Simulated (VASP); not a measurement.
# Ga3Sn (Fm-3m) in VASP: a series of runs, part 2 of 2

VASP 6.6.1.

## (5) Single point, r2SCAN

POSCAR

```
Ga3Sn
1.0
    0.0000000000      3.4666295400      3.4666295400
    3.4666295400      0.0000000000      3.4666295400
    3.4666295400      3.4666295400      0.0000000000
Ga Sn
3 1
Direct
    0.2500000000      0.2500000000      0.2500000000
    0.7500000000      0.7500000000      0.7500000000
    0.5000000000      0.5000000000      0.5000000000
    0.0000000000      0.0000000000      0.0000000000
```

INCAR.step1

```
SYSTEM = Ga3Sn
  ALGO = Normal
  EDIFF = 1E-4
  ENCUT = 520
  GGA = PE
  ISMEAR = 0
  LASPH = .TRUE.
  LCHARG = .FALSE.
  LREAL = .FALSE.
  LWAVE = .TRUE.
  NBANDS = 34
  NELM = 80
  PREC = Accurate
  SIGMA = 0.05
```

INCAR.step2

```
SYSTEM = Ga3Sn
  ALGO = Normal
  EDIFF = 1E-7
  ENCUT = 520
  ISIF = 2
  ISMEAR = 0
  ISTART = 1
  LASPH = .TRUE.
  LCHARG = .FALSE.
  LMIXTAU = .TRUE.
  LREAL = .FALSE.
  LWAVE = .FALSE.
  METAGGA = R2SCAN
  NBANDS = 34
  NELM = 80
  PREC = Accurate
  SIGMA = 0.05
```

KPOINTS

```
k-points
0
G
  6 6 6
  0 0 0
```

Potentials or basis: VASP PAW PBE potentials, release 64 (Ga_d, Sn_d).

Launch:

```bash
$ cat potpaw_PBE.64/Ga_d/POTCAR potpaw_PBE.64/Sn_d/POTCAR > POTCAR
$ cp INCAR.step1 INCAR
$ mpirun -np 1 vasp_std > vasp.out
$ cp INCAR.step2 INCAR
$ mpirun -np 1 vasp_std > vasp.out
```

OUTCAR:

```text
SYSTEM = Ga3Sn
   EDIFF = 1E-7
   ENCUT = 520
   ISIF = 2
   ISMEAR = 0
   ISTART = 1
   LASPH = .TRUE.
   LREAL = .FALSE.
   METAGGA = R2SCAN
   NELM = 80
   PREC = Accurate

 ion  position               nearest neighbor table
   1  0.250  0.250  0.250-   4 3.00   4 3.00   4 3.00   4 3.00
   2  0.750  0.750  0.750-   4 3.00   4 3.00   4 3.00   4 3.00
   3  0.500  0.500  0.500-
   4  0.000  0.000  0.000-   2 3.00   1 3.00   2 3.00   1 3.00   2 3.00   2 3.00   1 3.00   1 3.00

  LATTYP: Found a face centered cubic cell.
 ALAT       =     6.9332590800

  Lattice vectors:

 A1 = (   0.0000000000,   3.4666295400,   3.4666295400)
 A2 = (   3.4666295400,   0.0000000000,   3.4666295400)
 A3 = (   3.4666295400,   3.4666295400,   0.0000000000)

Analysis of symmetry for initial positions (statically):
=====================================================================
 Subroutine PRICEL returns:
 Original cell was already a primitive cell.

 Routine SETGRP: Setting up the symmetry group for a
 face centered cubic supercell.

 Subroutine GETGRP returns: Found 48 space group operations
 (whereof 48 operations were pure point group operations)
 out of a pool of 48 trial point group operations.

The static configuration has the point symmetry O_h .

Analysis of symmetry for dynamics (positions and initial velocities):
=====================================================================
 Subroutine PRICEL returns:
 Original cell was already a primitive cell.

 Routine SETGRP: Setting up the symmetry group for a
 face centered cubic supercell.

 Subroutine GETGRP returns: Found 48 space group operations
 (whereof 48 operations were pure point group operations)
 out of a pool of 48 trial point group operations.

The dynamic configuration has the point symmetry O_h .

 Subroutine INISYM returns: Found 48 space group operations
 (whereof 48 operations are pure point group operations),
 and found     1 'primitive' translations

----------------------------------------------------------------------------------------

                                     Primitive cell

  volume of cell :      83.3206

  direct lattice vectors                    reciprocal lattice vectors
     0.000000000  3.466629540  3.466629540    -0.144232314  0.144232314  0.144232314
     3.466629540  0.000000000  3.466629540     0.144232314 -0.144232314  0.144232314
     3.466629540  3.466629540  0.000000000     0.144232314  0.144232314 -0.144232314

  length of vectors
     4.902554511  4.902554511  4.902554511     0.249817696  0.249817696  0.249817696

  position of ions in fractional coordinates (direct lattice)
     0.250000000  0.250000000  0.250000000
     0.750000000  0.750000000  0.750000000
     0.500000000  0.500000000  0.500000000
     0.000000000  0.000000000  0.000000000

  ion indices of the primitive-cell ions
   primitive index   ion index
                 1           1
                 2           2
                 3           3
                 4           4

----------------------------------------------------------------------------------------

 KPOINTS: k-points

Automatic generation of k-mesh.
 Grid dimensions read from file:
 generate k-points for:    6    6    6

 Generating k-lattice:

  Cartesian coordinates                     Fractional coordinates (reciprocal lattice)
    -0.024038719  0.024038719  0.024038719     0.166666667  0.000000000  0.000000000
     0.024038719 -0.024038719  0.024038719     0.000000000  0.166666667  0.000000000
     0.024038719  0.024038719 -0.024038719     0.000000000  0.000000000  0.166666667

  Length of vectors
     0.041636283  0.041636283  0.041636283

  Shift w.r.t. Gamma in fractional coordinates (k-lattice)
     0.000000000  0.000000000  0.000000000

 Subroutine IBZKPT returns following result:
 ===========================================

 Found     16 irreducible k-points:

 Following reciprocal coordinates:
            Coordinates               Weight
  0.000000  0.000000  0.000000      1.000000
  0.166667  0.000000  0.000000      8.000000
  0.333333  0.000000  0.000000      8.000000
  0.500000  0.000000  0.000000      4.000000
  0.166667  0.166667  0.000000      6.000000
  0.333333  0.166667  0.000000     24.000000
[... 8 lines left out ...]
 -0.333333  0.333333  0.166667     24.000000
 -0.333333  0.500000  0.166667     12.000000
   k-points           NKPTS =     16   k-points in BZ     NKDIM =     16   number of bands    NBANDS=     34
   number of dos      NEDOS =    301   number of ions     NIONS =      4
   total plane-waves  NPLWV =  46656
   dimension x,y,z NGX =    36 NGY =   36 NGZ =   36
   dimension x,y,z NGXF=    72 NGYF=   72 NGZF=   72
   ions per type =               3   1
   NGX,Y,Z   is equivalent  to a cutoff of  12.21, 12.21, 12.21 a.u.
   NGXF,Y,Z  is equivalent  to a cutoff of  24.42, 24.42, 24.42 a.u.
 SYSTEM =  Ga3Sn
   PREC   = accura    normal or accurate (medium, high low for compatibility)
   ISTART =      1    job   : 0-new  1-cont  2-samecut
   ICHARG =      0    charge: 1-file 2-atom 10-const
   ISPIN  =      1    spin polarized calculation?
   LNONCOLLINEAR =      F non collinear calculations
   LSORBIT =      F    spin-orbit coupling
   LASPH  =      T    aspherical Exc in radial PAW
   ENCUT  =  520.0 eV  38.22 Ry    6.18 a.u.   9.12  9.12  9.12*2*pi/ulx,y,z
   NELM   =     80;   NELMIN=  2; NELMDL=  0     # of ELM steps
   EDIFF  = 0.1E-06   stopping-criterion for ELM
   LREAL  =      F    real-space projection
   EDIFFG = 0.1E-05   stopping-criterion for IOM
   NSW    =      0    number of steps for IOM
   IBRION =     -1    ionic relax: 0-MD 1-quasi-New 2-CG
   NFREE  =      0    steps in history (QN), initial steepest desc. (CG)
   ISIF   =      2    stress and relaxation
   ISYM   =      2    0-nonsym 1-usesym 2-fastsym
   POTIM  = 0.5000    time-step for ionic-motion
   TEBEG  =    0.0;   TEEND  =   0.0 temperature during run
   PSTRESS=    0.0 pullay stress
   NELECT =      53.0000    total number of electrons
   NUPDOWN=      -1.0000    fix difference up-down
   EMIN   =  10.00;   EMAX   =-10.00  energy-range for DOS
   EFERMI =   0.00;   METHOD = LEGACY
   ISMEAR =     0;   SIGMA  =   0.05  broadening in eV -4-tet -1-fermi 0-gaus
   EFERMI_NEDOS =   21; number of points for ismear=-14 and -15
   IALGO  =     38    algorithm
   IMIX   =      4    mixing-type and parameters
     AMIX     =   0.40;   BMIX     =  1.00
     AMIX_MAG =   1.60;   BMIX_MAG =  1.00
  volume/ion in A,a.u.               =      20.83       140.57
  Fermi-wavevector in a.u.,A,eV,Ry     =   1.407935  2.660612 26.970580  1.982282
  Thomas-Fermi vector in A             =   2.530144
   LORBIT       =      0    0 simple, 1 ext, 2 COOP (PROOUT), +10 PAW based schemes
   METAGGA = R2SCAN    functional components
   LHFCALC =     F    Hartree Fock is set to
   AEXX    =    0.0000 exact exchange contribution
   IVDW    =     0    specifies the selected vdW correction
   LEPSILON=     F    determine dielectric tensor
   LRPA    =     F    only Hartree local field effects (RPA)
 non-spin polarized calculation
 Gauss-broadening in eV      SIGMA  =   0.05
  energy-cutoff  :      520.00
  volume of cell :       83.32
 maximum number of plane-waves:      2272
   NGX = 19   NGY = 19   NGZ = 19

 number of electron      52.9999993 magnetization

 Free energy of the ion-electron system (eV)
  ---------------------------------------------------
  ext. energy  EPLUGINS =         0.00000000
  ---------------------------------------------------
  free energy    TOTEN  =       -58.27284725 eV

  energy without entropy =      -58.26876449  energy(sigma->0) =      -58.27080587

 E-fermi :   6.6278     XC(G=0): -11.9303

 val. band max:        6.6229902515   @ k =   0.1667   0.0000   0.0000
 cond. band min:       6.6611798760   @ k =   0.3333   0.1667   0.0000
 fundamental gap:      0.0381896245
 Fermi energy:         6.6277816542

 k-point     1 :       0.0000    0.0000    0.0000
  band No.  band energies     occupation
      1     -15.8132      2.00000
      2     -15.8132      2.00000
      3     -15.8132      2.00000
      4     -15.7871      2.00000
      5     -15.7871      2.00000
      6      -9.1441      2.00000
[... 26 lines left out ...]
     33       7.4132      0.00000
     34      11.8525      0.00000
[... 524 lines left out ...]
      4     -15.7886      2.00000
      5     -15.7845      2.00000
      6      -9.1433      2.00000
[... 26 lines left out ...]
     33      13.0058      0.00000
     34      13.1778      0.00000

------------------------ aborting loop because EDIFF is reached ----------------------------------------

  FORCE on cell =-STRESS in cart. coord.  units (eV):
  Direction    XX          YY          ZZ          XY          YZ          ZX
  --------------------------------------------------------------------------------------
  -------------------------------------------------------------------------------------
  Total       -0.5138927     -0.5138927     -0.5138927      0.0000000     -0.0000000      0.0000000
  in kB       -9.8816797     -9.8816797     -9.8816797      0.0000000     -0.0000000      0.0000000
  external PRESSURE =      -9.8816797 kB  Pullay stress =       0.0000000 kB

 VOLUME and BASIS-vectors are now :
 -----------------------------------------------------------------------------
  energy-cutoff  :      520.00
  volume of cell :       83.32
      direct lattice vectors                 reciprocal lattice vectors
     0.000000000  3.466629540  3.466629540    -0.144232314  0.144232314  0.144232314
     3.466629540  0.000000000  3.466629540     0.144232314 -0.144232314  0.144232314
     3.466629540  3.466629540  0.000000000     0.144232314  0.144232314 -0.144232314

 POSITION                                       TOTAL-FORCE (eV/Angst)
 -----------------------------------------------------------------------------------
      1.73331      1.73331      1.73331         0.000000     -0.000000      0.000000
      5.19994      5.19994      5.19994        -0.000000      0.000000     -0.000000
      3.46663      3.46663      3.46663        -0.000000     -0.000000      0.000000
      0.00000      0.00000      0.00000        -0.000000     -0.000000      0.000000
 -----------------------------------------------------------------------------------
    total drift:                                0.000000      0.000000      0.000000

  FREE ENERGIE OF THE ION-ELECTRON SYSTEM (eV)
  ---------------------------------------------------
  free  energy   TOTEN  =       -58.2728472522 eV

  energy  without entropy=      -58.2687644878  energy(sigma->0) =      -58.27080587
```

Run time: 95 s. Hardware: 1 thread of Intel Xeon Platinum 8559C (Emerald Rapids), shared host; peak memory 0.23 GiB.

What came out:

```yaml
Free_energy: -58.2728 eV
Pressure: -1.0 GPa
Band_gap_on_the_k_mesh: zero (an odd number of electrons rules out a gap without spin polarisation)
```

Caveat: the PAW data sets were made with another functional, which shifts forces and pressure a little; spin-orbit coupling is left out, which moves the levels of the heavy elements.

## (6) Overview

| smearing | gap on the mesh (eV) | pressure (GPa) |
| --- | --- | --- |
| gaussian 0.3 eV | none | -0.7 |
| gaussian 0.2 eV | none | -0.8 |
| gaussian 0.1 eV | none | -0.9 |
| gaussian 0.05 eV | none | -1.0 |

Alike in all rows: task single point; level r2SCAN; potentials or basis VASP PAW PBE potentials, release 64 (Ga_d, Sn_d); no spin polarisation; cell as given; k mesh 6 × 6 × 6; cutoff (eV) 520.

Caveats: the PAW data sets were made with another functional, which shifts forces and pressure a little; spin-orbit coupling is left out, which moves the levels of the heavy elements; so wide a smearing shifts energies and pressures (at least some runs).

Absolute energies hang on the potentials; compare differences alone.

The gap in the log of VASP goes by the Fermi energy; the results here count the filled bands.